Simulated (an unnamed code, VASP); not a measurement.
# Cross-check of Ga36N37 (start site: N_i (6-fold void)) between VASP and the unnamed code, part 2 of 2

Wanted: the spread between two codes on one cell, functional and k mesh. Of the first pair: The structure shown is the start of the unnamed-code relaxation below; VASP solves that cell, so the two are compared at the walk's first step.

VASP 6.6.1 and the unnamed code.

So far. Step 3 (VASP: single point, r2SCAN, start cell, pair 1): The run ends at a pressure of 12.63 GPa, with forces up to 5.5 eV/Å.

## 5. The unnamed code: relaxation, r2SCAN

This run makes the geometry at which the two programs are then compared.

The structure compared here is the end of the unnamed-code relaxation.

This is the run of step 2 again, met here at its other cell.

## 6. VASP: single point, r2SCAN, relaxed atoms in a fixed cell, pair 2

The same cell, functional and mesh now go to VASP, with its own data sets.

The input, INCAR:

```
SYSTEM = Ga36N37
PREC = Accurate
ENCUT = 580
EDIFF = 1E-06
NELM = 120
ISMEAR = 0
SIGMA = 0.01
LREAL = Auto
ALGO = Normal
METAGGA = R2SCAN
LASPH = .TRUE.
NELECT = 656
NBANDS = 384
LORBIT = 11
LWAVE = .FALSE.
LCHARG = .FALSE.
ISIF = 2
ISYM = 0
GGA_COMPAT = .FALSE.
EFERMI = MIDGAP
LMIXTAU = .TRUE.
NCORE = 2
```

The input, POSCAR:

```
Ga36N37
1.0
    9.5498178171     -0.0000000087      0.0000000000
   -4.7749089011      8.2703848355      0.0000000000
    0.0000000000      0.0000000000     10.3676634600
Ga N
36 37
Direct
    0.2218000000      0.1118800000      0.2459800000
    0.1114900000      0.2220200000      0.5061800000
    0.2235800000      0.1101100000      0.7498000000
    0.1104100000      0.2230900000      0.0007000000
    0.2109800000      0.4388600000      0.2583900000
    0.1122600000      0.5569700000      0.5068300000
    0.2269000000      0.4460800000      0.7553700000
    0.1113700000      0.5540700000      0.0011600000
    0.2194600000      0.7767200000      0.2465200000
    0.1089400000      0.8886300000      0.4937100000
    0.2231800000      0.7793900000      0.7504800000
    0.1109100000      0.8891300000      0.9972400000
    0.5569800000      0.1140500000      0.2465300000
    0.4449400000      0.2245500000      0.4937300000
    0.5543200000      0.1105100000      0.7504700000
    0.4444800000      0.2225900000      0.9972300000
    0.5666900000      0.4633300000      0.2364700000
    0.4443500000      0.5560600000      0.4951300000
    0.5553500000      0.4421700000      0.7431200000
    0.4641800000      0.5649900000      0.0089000000
    0.5590000000      0.7743800000      0.2436300000
    0.4436400000      0.8899100000      0.4959300000
    0.5550500000      0.7785000000      0.7453700000
    0.4441800000      0.8893100000      0.9981900000
    0.8945700000      0.1226200000      0.2583200000
    0.7766500000      0.2213800000      0.5068300000
    0.8876000000      0.1068500000      0.7553600000
    0.7795200000      0.2223400000      0.0011400000
    0.8979500000      0.4359500000      0.2601100000
    0.7781300000      0.5554800000      0.4931400000
    0.8879300000      0.4458100000      0.7539500000
    0.7719000000      0.5619000000      0.0059400000
    0.8701800000      0.7670900000      0.2364000000
    0.7773900000      0.8892400000      0.4951000000
    0.8914600000      0.7784200000      0.7430300000
    0.7685100000      0.8694100000      0.0088100000
    0.2211900000      0.1123600000      0.4355200000
    0.1104600000      0.2229900000      0.1895500000
    0.2223000000      0.1112700000      0.9375300000
    0.1118000000      0.2218500000      0.6931800000
    0.2169700000      0.4419400000      0.4464500000
    0.1119600000      0.5546600000      0.1893900000
    0.2271000000      0.4466600000      0.9417400000
    0.1125900000      0.5560400000      0.6936100000
    0.2205700000      0.7763800000      0.4361900000
    0.1070800000      0.8878200000      0.1860800000
    0.2222300000      0.7778200000      0.9381400000
    0.1149200000      0.8904600000      0.6815300000
    0.5572200000      0.1129200000      0.4361800000
    0.4458600000      0.2264100000      0.1860700000
    0.5557500000      0.1111900000      0.9381400000
    0.4432400000      0.2187300000      0.6815400000
    0.5557200000      0.4462000000      0.4346000000
    0.4183400000      0.5466400000      0.2045200000
    0.5488100000      0.4304000000      0.9235300000
    0.4444700000      0.5554400000      0.6838800000
    0.5543200000      0.7790700000      0.4375500000
    0.4434900000      0.8900200000      0.1871100000
    0.5491900000      0.7840400000      0.9272300000
    0.4432800000      0.8903400000      0.6836200000
    0.8915700000      0.1165700000      0.4464100000
    0.7790300000      0.2219300000      0.1893600000
    0.8867600000      0.1064400000      0.9417400000
    0.7776400000      0.2211400000      0.6936200000
    0.8924700000      0.4411100000      0.4480200000
    0.7951100000      0.5388400000      0.2072000000
    0.8882200000      0.4454800000      0.9407200000
    0.7790300000      0.5547100000      0.6825000000
    0.8872700000      0.7778900000      0.4345900000
    0.7866200000      0.9152100000      0.2044700000
    0.9031600000      0.7849600000      0.9234200000
    0.7781000000      0.8892700000      0.6838800000
    0.6719500000      0.6617700000      0.0944900000
```

The input, KPOINTS:

```
Points of the shifted mesh
1
Reciprocal
 0.2500000000  0.2500000000  0.2500000000 1
```

PAW data sets: Ga_d and N (PBE family, release 64).

Launch:

```bash
$ mpirun -np 8 vasp_std
```

Log:

```text
[banner, memory and clock lines left out]
running    8 mpi-ranks, on    1 nodes
[...]
[... a notice as in an earlier step ...]

 LDA part: xc-table for (None), standard interpolation
 POSCAR, INCAR and KPOINTS ok, starting setup
[...]
entering main loop
       N       E                     dE             d eps       ncg     rms          rms(c)
DAV:   1     0.135510335766E+05    0.13551E+05   -0.24553E+05   768   0.352E+03
DAV:   2     0.271486188135E+04   -0.10836E+05   -0.10347E+05   768   0.101E+03
DAV:   3    -0.416889802362E+03   -0.31318E+04   -0.29329E+04   904   0.355E+02
DAV:   4    -0.891544273921E+03   -0.47465E+03   -0.45929E+03   832   0.136E+02
DAV:   5    -0.956970709976E+03   -0.65426E+02   -0.64835E+02  1320   0.494E+01BRMIX: very serious problems
 the old and the new charge density differ
 old charge density:   653.00000 new  656.00000
    0.450E+01
DAV:   6    -0.826747968790E+03    0.13022E+03   -0.25048E+02  1240   0.599E+01    0.142E+01
DAV:   7    -0.774012521422E+03    0.52735E+02   -0.60677E+01   904   0.177E+01    0.103E+01
DAV:   8    -0.812819933787E+03   -0.38807E+02   -0.20913E+01   880   0.342E+01    0.512E+00
DAV:   9    -0.765467510797E+03    0.47352E+02   -0.11390E+01   880   0.149E+01    0.408E+00
[...]
DAV:  24    -0.770772680830E+03   -0.14619E-04   -0.25871E-05   952   0.122E-01    0.806E-03
DAV:  25    -0.770772680091E+03    0.73908E-06   -0.20602E-05   936   0.241E-02    0.915E-03
DAV:  26    -0.770772681049E+03   -0.95836E-06   -0.93600E-06   720   0.140E-02
   1 F= -.77077268E+03 E0= -.77077268E+03  d E =0.000000E+00
```

OUTCAR, selected parts (step 6):

```text
  FREE ENERGIE OF THE ION-ELECTRON SYSTEM (eV)
  ---------------------------------------------------
  free  energy   TOTEN  =      -770.7726810494 eV

  energy  without entropy=     -770.7726810494  energy(sigma->0) =     -770.77268105

[... 1 part as in an earlier step ...]
```

The run ends at a pressure of 10.39 GPa, with forces up to 0.083 eV/Å.

## 7. Side by side

Compared:

| quantity | unnamed code | VASP | difference |
| --- | --- | --- | --- |
| gap on the k mesh (eV) | 2.087 | 2.062 | +0.025 |

A gap on the mesh is an upper bound, since the band edges may lie between its points. The cell carries a charge of -3 e against a uniform background, so its pressure also hangs on how the neutralising background is counted, and in a defect's cell a gap may be the spacing between its levels.

## 8. Outcome

```yaml
r_m_s_force_difference_single_point_r2scan_start_cell_pair_1: 1.6 % of the r.m.s. force
difference_in_gap_on_the_k_mesh_single_point_r2scan_relaxed_atoms_in_a_fixed_cell_pair_2: 0.025 eV
```

What this shows: The r.m.s. force difference is 1.6 % of the r.m.s. force (single point, r2SCAN, start cell, pair 1), within the 3 % picked in this series as the mark of a large difference. Such differences can come from data sets, numerical settings and the points named under the comparisons, not from the functional's error against experiment.

[Lines on the potential files, build, host, timing and source positions are cut from VASP's logs without a mark.]

[Logs are printed without paths, hosts, clocks, repeated set-up lines and the standing remarks that a program may print on its own settings, such as how far it seeks lower states.]

[Hosts, paths, dates, database ids (printed as entryN), source tags and the programs' standing remarks are cut or masked in the printed files.]

[VASP runs that did not converge can be left out without a line of their own.]
